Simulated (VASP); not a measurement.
# BaPb2N2 in VASP: single point with r2SCAN

Aim: the single point of BaPb2N2 with r2SCAN.

Everything below comes from runs of VASP 6.6.1. Logs are shortened: lines on timing, memory, paths and dates and some standing lists are left out, and cuts for length are marked.

## 1. The cell of the first run

The cell holds a slab with vacuum, 5 atoms: a = 3.690 Å, b = 3.690 Å, c = 21.100 Å, α = 90.00°, β = 90.00°, γ = 120.00°.

## 2. Single point, r2SCAN

POSCAR reads:

```
BaPb2N2
1.0
    3.6902586668      0.0000000058      0.0000000000
   -1.8451293384      3.1958577491      0.0000000000
    0.0000000000      0.0000000000     21.1000000000
Pb Ba N
2 1 2
Direct
    0.0000000000      0.0000000000      0.3555115901
    0.3333333333      0.6666666667      0.6444884099
    0.6666666667      0.3333333333      0.5000000000
    0.0000000000      0.0000000000      0.5848064357
    0.3333333333      0.6666666667      0.4151935643
```

INCAR.step1 reads:

```
PREC = Accurate
ENCUT = 520
ISMEAR = 0
SIGMA = 0.01
LREAL = False
LASPH = True
NELM = 100
NBANDS = 32
GGA = PE
ALGO = Normal
EDIFF = 1E-4
LWAVE = True
LCHARG = False
```

INCAR.step2 reads:

```
PREC = Accurate
ENCUT = 520
EDIFF = 1E-6
ISMEAR = 0
SIGMA = 0.01
LREAL = False
LASPH = True
NELM = 100
ALGO = Normal
ISIF = 2
LWAVE = False
LCHARG = False
METAGGA = R2SCAN
LMIXTAU = True
NBANDS = 32
ISTART = 1
```

KPOINTS reads:

```
regular mesh
0
Gamma
  8 8 1
```

Potentials or basis: VASP PAW PBE potentials, release 64 (Pb_d, Ba_sv, N).

Started as:

```sh
cat potpaw_PBE.64/Pb_d/POTCAR potpaw_PBE.64/Ba_sv/POTCAR potpaw_PBE.64/N/POTCAR > POTCAR
cp INCAR.step1 INCAR
mpirun -np 1 vasp_std > vasp.out
cp INCAR.step2 INCAR
mpirun -np 1 vasp_std > vasp.out
```

OUTCAR:

```text
PREC = Accurate
   ENCUT = 520
   EDIFF = 1E-6
   ISMEAR = 0
   LREAL = False
   LASPH = True
   NELM = 100
   ISIF = 2
   METAGGA = R2SCAN
   ISTART = 1

 ion  position               nearest neighbor table
   1  0.000  0.000  0.356-   5 2.47   5 2.47   5 2.47   3 3.72   3 3.72   3 3.72
   2  0.333  0.667  0.644-   4 2.47   4 2.47   4 2.47   3 3.72   3 3.72   3 3.72
   3  0.667  0.333  0.500-   4 2.78   5 2.78   5 2.78   4 2.78   4 2.78   5 2.78   1 3.72   2 3.72
                             2 3.72   1 3.72   1 3.72   2 3.72
   4  0.000  0.000  0.585-   2 2.47   2 2.47   2 2.47   3 2.78   3 2.78   3 2.78
   5  0.333  0.667  0.415-   1 2.47   1 2.47   1 2.47   3 2.78   3 2.78   3 2.78

  LATTYP: Found a hexagonal cell.
 ALAT       =     3.6902586668
 C/A-ratio  =     5.7177563703

  Lattice vectors:

 A1 = (   3.6902586668,   0.0000000058,   0.0000000000)
 A2 = (  -1.8451293384,   3.1958577491,   0.0000000000)
 A3 = (   0.0000000000,   0.0000000000,  21.1000000000)

Analysis of symmetry for initial positions (statically):
=====================================================================
 Subroutine PRICEL returns:
 Original cell was already a primitive cell.

 Routine SETGRP: Setting up the symmetry group for a
 hexagonal supercell.

 Subroutine GETGRP returns: Found 12 space group operations
 (whereof  6 operations were pure point group operations)
 out of a pool of 24 trial point group operations.

The static configuration has the point symmetry C_3v.
 The point group associated with its full space group is D_3d.

Analysis of symmetry for dynamics (positions and initial velocities):
=====================================================================
 Subroutine PRICEL returns:
 Original cell was already a primitive cell.

 Routine SETGRP: Setting up the symmetry group for a
 hexagonal supercell.

 Subroutine GETGRP returns: Found 12 space group operations
 (whereof  6 operations were pure point group operations)
 out of a pool of 24 trial point group operations.

The dynamic configuration has the point symmetry C_3v.
 The point group associated with its full space group is D_3d.

 Subroutine INISYM returns: Found 12 space group operations
 (whereof  6 operations are pure point group operations),
 and found     1 'primitive' translations

----------------------------------------------------------------------------------------

                                     Primitive cell

  volume of cell :     248.8437

  direct lattice vectors                    reciprocal lattice vectors
     3.690258667  0.000000006  0.000000000     0.270983714  0.156452521  0.000000000
    -1.845129338  3.195857749  0.000000000    -0.000000000  0.312905041  0.000000000
     0.000000000  0.000000000 21.100000000     0.000000000  0.000000000  0.047393365

  length of vectors
     3.690258667  3.690258667 21.100000000     0.312905041  0.312905041  0.047393365

  position of ions in fractional coordinates (direct lattice)
     0.000000000  0.000000000  0.355511590
     0.333333333  0.666666667  0.644488410
     0.666666667  0.333333333  0.500000000
     0.000000000  0.000000000  0.584806436
     0.333333333  0.666666667  0.415193564

  ion indices of the primitive-cell ions
   primitive index   ion index
                 1           1
                 2           2
                 3           3
                 4           4
                 5           5

----------------------------------------------------------------------------------------

 KPOINTS: regular mesh

Automatic generation of k-mesh.
 Grid dimensions read from file:
 generate k-points for:    8    8    1

 Generating k-lattice:

  Cartesian coordinates                     Fractional coordinates (reciprocal lattice)
     0.033872964  0.019556565  0.000000000     0.125000000 -0.000000000  0.000000000
    -0.000000000  0.039113130  0.000000000    -0.000000000  0.125000000  0.000000000
     0.000000000  0.000000000  0.047393365     0.000000000  0.000000000  1.000000000

  Length of vectors
     0.039113130  0.039113130  0.047393365

  Shift w.r.t. Gamma in fractional coordinates (k-lattice)
     0.000000000  0.000000000  0.000000000

 Subroutine IBZKPT returns following result:
 ===========================================

 Found     10 irreducible k-points:

 Following reciprocal coordinates:
            Coordinates               Weight
  0.000000  0.000000  0.000000      1.000000
  0.125000  0.000000  0.000000      6.000000
  0.250000  0.000000  0.000000      6.000000
  0.375000  0.000000  0.000000      6.000000
  0.500000  0.000000  0.000000      3.000000
  0.125000  0.125000  0.000000      6.000000
  0.250000  0.125000  0.000000     12.000000
  0.375000  0.125000  0.000000     12.000000
  0.250000  0.250000  0.000000      6.000000
  0.375000  0.250000  0.000000      6.000000
   k-points           NKPTS =     10   k-points in BZ     NKDIM =     10   number of bands    NBANDS=     32
   number of dos      NEDOS =    301   number of ions     NIONS =      5
   total plane-waves  NPLWV = 125440
   dimension x,y,z NGX =    28 NGY =   28 NGZ =  160
   dimension x,y,z NGXF=    56 NGYF=   56 NGZF=  320
   ions per type =               2   1   2
   NGX,Y,Z   is equivalent  to a cutoff of  12.61, 12.61, 12.61 a.u.
   NGXF,Y,Z  is equivalent  to a cutoff of  25.23, 25.23, 25.21 a.u.
 SYSTEM =  unknown system
   PREC   = accura    normal or accurate (medium, high low for compatibility)
   ISTART =      1    job   : 0-new  1-cont  2-samecut
   ICHARG =      0    charge: 1-file 2-atom 10-const
   ISPIN  =      1    spin polarized calculation?
   LNONCOLLINEAR =      F non collinear calculations
   LSORBIT =      F    spin-orbit coupling
   LASPH  =      T    aspherical Exc in radial PAW
   ENCUT  =  520.0 eV  38.22 Ry    6.18 a.u.   6.86  6.86 39.23*2*pi/ulx,y,z
   NELM   =    100;   NELMIN=  2; NELMDL=  0     # of ELM steps
   EDIFF  = 0.1E-05   stopping-criterion for ELM
   LREAL  =      F    real-space projection
   EDIFFG = 0.1E-04   stopping-criterion for IOM
   NSW    =      0    number of steps for IOM
   IBRION =     -1    ionic relax: 0-MD 1-quasi-New 2-CG
   NFREE  =      0    steps in history (QN), initial steepest desc. (CG)
   ISIF   =      2    stress and relaxation
   ISYM   =      2    0-nonsym 1-usesym 2-fastsym
   POTIM  = 0.5000    time-step for ionic-motion
   TEBEG  =    0.0;   TEEND  =   0.0 temperature during run
   PSTRESS=    0.0 pullay stress
   NELECT =      48.0000    total number of electrons
   NUPDOWN=      -1.0000    fix difference up-down
   EMIN   =  10.00;   EMAX   =-10.00  energy-range for DOS
   EFERMI =   0.00;   METHOD = LEGACY
   ISMEAR =     0;   SIGMA  =   0.01  broadening in eV -4-tet -1-fermi 0-gaus
   EFERMI_NEDOS =   21; number of points for ismear=-14 and -15
   IALGO  =     38    algorithm
   IMIX   =      4    mixing-type and parameters
     AMIX     =   0.40;   BMIX     =  1.00
     AMIX_MAG =   1.60;   BMIX_MAG =  1.00
  volume/ion in A,a.u.               =      49.77       335.86
  Fermi-wavevector in a.u.,A,eV,Ry     =   0.945902  1.787496 12.173560  0.894731
  Thomas-Fermi vector in A             =   2.073849
   LORBIT       =      0    0 simple, 1 ext, 2 COOP (PROOUT), +10 PAW based schemes
   METAGGA = R2SCAN    functional components
   LHFCALC =     F    Hartree Fock is set to
   AEXX    =    0.0000 exact exchange contribution
   IVDW    =     0    specifies the selected vdW correction
   LEPSILON=     F    determine dielectric tensor
   LRPA    =     F    only Hartree local field effects (RPA)
 non-spin polarized calculation
 Gauss-broadening in eV      SIGMA  =   0.01
  energy-cutoff  :      520.00
  volume of cell :      248.84
 maximum number of plane-waves:      6730
 NGX is ok and might be reduce to    28
   NGX = 13   NGY = 13   NGZ = 79

 number of electron      48.0000002 magnetization

 Free energy of the ion-electron system (eV)
  ---------------------------------------------------
  ext. energy  EPLUGINS =         0.00000000
  ---------------------------------------------------
  free energy    TOTEN  =      -157.75411931 eV

  energy without entropy =     -157.75411931  energy(sigma->0) =     -157.75411931

 E-fermi :  -0.3518     XC(G=0):  -5.1693

 val. band max:       -0.4535035635   @ k =   0.0000   0.0000   0.0000
 cond. band min:       0.9967302048   @ k =   0.0000   0.0000   0.0000
 fundamental gap:      1.4502337683
 Fermi energy:        -0.3518150422

 k-point     1 :       0.0000    0.0000    0.0000
  band No.  band energies     occupation
      1     -27.8870      2.00000
      2     -17.0138      2.00000
      3     -17.0136      2.00000
      4     -17.0051      2.00000
      5     -17.0051      2.00000
      6     -17.0049      2.00000
[... 24 lines left out ...]
     31       4.8062      0.00000
     32       5.4740      0.00000

 k-point     2 :       0.1250    0.0000    0.0000
  band No.  band energies     occupation
      1     -27.8447      2.00000
      2     -17.0487      2.00000
      3     -17.0458      2.00000
      4     -16.9849      2.00000
      5     -16.9845      2.00000
      6     -16.9805      2.00000
[... 24 lines left out ...]
     31       5.1198      0.00000
     32       5.1703      0.00000

 k-point     3 :       0.2500    0.0000    0.0000
  band No.  band energies     occupation
      1     -27.7400      2.00000
      2     -17.1418      2.00000
      3     -17.1310      2.00000
      4     -16.9792      2.00000
      5     -16.9699      2.00000
      6     -16.9302      2.00000
[... 24 lines left out ...]
     31       5.0701      0.00000
     32       5.6644      0.00000

 k-point     4 :       0.3750    0.0000    0.0000
  band No.  band energies     occupation
      1     -27.6313      2.00000
      2     -17.2360      2.00000
      3     -17.2173      2.00000
      4     -17.0083      2.00000
      5     -16.9970      2.00000
      6     -16.9174      2.00000
[... 24 lines left out ...]
     31       6.0383      0.00000
     32       6.1147      0.00000

 k-point     5 :       0.5000    0.0000    0.0000
  band No.  band energies     occupation
      1     -27.5850      2.00000
      2     -17.2761      2.00000
      3     -17.2503      2.00000
      4     -17.0199      2.00000
      5     -17.0083      2.00000
      6     -16.9209      2.00000
[... 24 lines left out ...]
     31       6.0307      0.00000
     32       6.7812      0.00000

 k-point     6 :       0.1250    0.1250    0.0000
  band No.  band energies     occupation
      1     -27.7711      2.00000
      2     -17.1056      2.00000
      3     -17.0969      2.00000
      4     -16.9774      2.00000
      5     -16.9773      2.00000
      6     -16.9544      2.00000
[... 24 lines left out ...]
     31       4.7854      0.00000
     32       5.3794      0.00000

 k-point     7 :       0.2500    0.1250    0.0000
  band No.  band energies     occupation
      1     -27.6638      2.00000
      2     -17.1889      2.00000
      3     -17.1788      2.00000
      4     -16.9843      2.00000
      5     -16.9757      2.00000
      6     -16.9369      2.00000
[... 24 lines left out ...]
     31       5.3979      0.00000
     32       5.5295      0.00000

 k-point     8 :       0.3750    0.1250    0.0000
  band No.  band energies     occupation
      1     -27.5854      2.00000
      2     -17.2519      2.00000
      3     -17.2326      2.00000
      4     -17.0010      2.00000
      5     -16.9916      2.00000
      6     -16.9324      2.00000
[... 24 lines left out ...]
     31       5.2045      0.00000
     32       6.1787      0.00000

 k-point     9 :       0.2500    0.2500    0.0000
  band No.  band energies     occupation
      1     -27.5857      2.00000
      2     -17.2194      2.00000
      3     -17.2177      2.00000
      4     -16.9706      2.00000
      5     -16.9612      2.00000
      6     -16.9398      2.00000
[... 24 lines left out ...]
     31       4.8828      0.00000
     32       4.9765      0.00000

 k-point    10 :       0.3750    0.2500    0.0000
  band No.  band energies     occupation
      1     -27.5528      2.00000
      2     -17.2362      2.00000
      3     -17.2275      2.00000
      4     -16.9706      2.00000
      5     -16.9599      2.00000
      6     -16.9449      2.00000
[... 24 lines left out ...]
     31       5.3634      0.00000
     32       5.7484      0.00000

------------------------ aborting loop because EDIFF is reached ----------------------------------------

  FORCE on cell =-STRESS in cart. coord.  units (eV):
  Direction    XX          YY          ZZ          XY          YZ          ZX
  --------------------------------------------------------------------------------------
  -------------------------------------------------------------------------------------
  Total       -0.6738658     -0.6738658     -0.0072548     -0.0000000      0.0000000      0.0000000
  in kB       -4.3386768     -4.3386768     -0.0467097     -0.0000000      0.0000000      0.0000000
  external PRESSURE =      -2.9080211 kB  Pullay stress =       0.0000000 kB

 VOLUME and BASIS-vectors are now :
 -----------------------------------------------------------------------------
  energy-cutoff  :      520.00
  volume of cell :      248.84
      direct lattice vectors                 reciprocal lattice vectors
     3.690258667  0.000000006  0.000000000     0.270983714  0.156452521  0.000000000
    -1.845129338  3.195857749  0.000000000    -0.000000000  0.312905041  0.000000000
     0.000000000  0.000000000 21.100000000     0.000000000  0.000000000  0.047393365

 POSITION                                       TOTAL-FORCE (eV/Angst)
 -----------------------------------------------------------------------------------
      0.00000      0.00000      7.50129        -0.000000     -0.000000      0.165498
     -0.00000      2.13057     13.59871        -0.000000     -0.000000     -0.165498
      1.84513      1.06529     10.55000        -0.000000     -0.000000     -0.000000
      0.00000      0.00000     12.33942        -0.000000      0.000000      0.295339
     -0.00000      2.13057      8.76058         0.000000     -0.000000     -0.295339
 -----------------------------------------------------------------------------------
    total drift:                                0.000000     -0.000000     -0.000088

  FREE ENERGIE OF THE ION-ELECTRON SYSTEM (eV)
  ---------------------------------------------------
  free  energy   TOTEN  =      -157.7541193068 eV

  energy  without entropy=     -157.7541193068  energy(sigma->0) =     -157.75411931
```

Wall time 7.8 min (1 thread of Intel Xeon Platinum 8259CL at 2.50GHz (Skylake/Cascade Lake), shared host); peak memory 0.44 GiB.

What came out:

| Item | Value |
| --- | --- |
| Free energy | -157.7541 eV |
| Largest force | 0.295 eV/Å |
| Band gap on the k mesh | 1.45 eV, direct |

Forces in eV/Å, atoms in the order of the input:
```
Pb   0.000  0.000  0.165
Pb   0.000  0.000 -0.165
Ba   0.000  0.000  0.000
N    0.000  0.000  0.295
N    0.000  0.000 -0.295
```

Caveat: the PAW data sets were made with another functional, which shifts forces and pressure a little; spin-orbit coupling is left out, which moves the levels of the heavy elements.
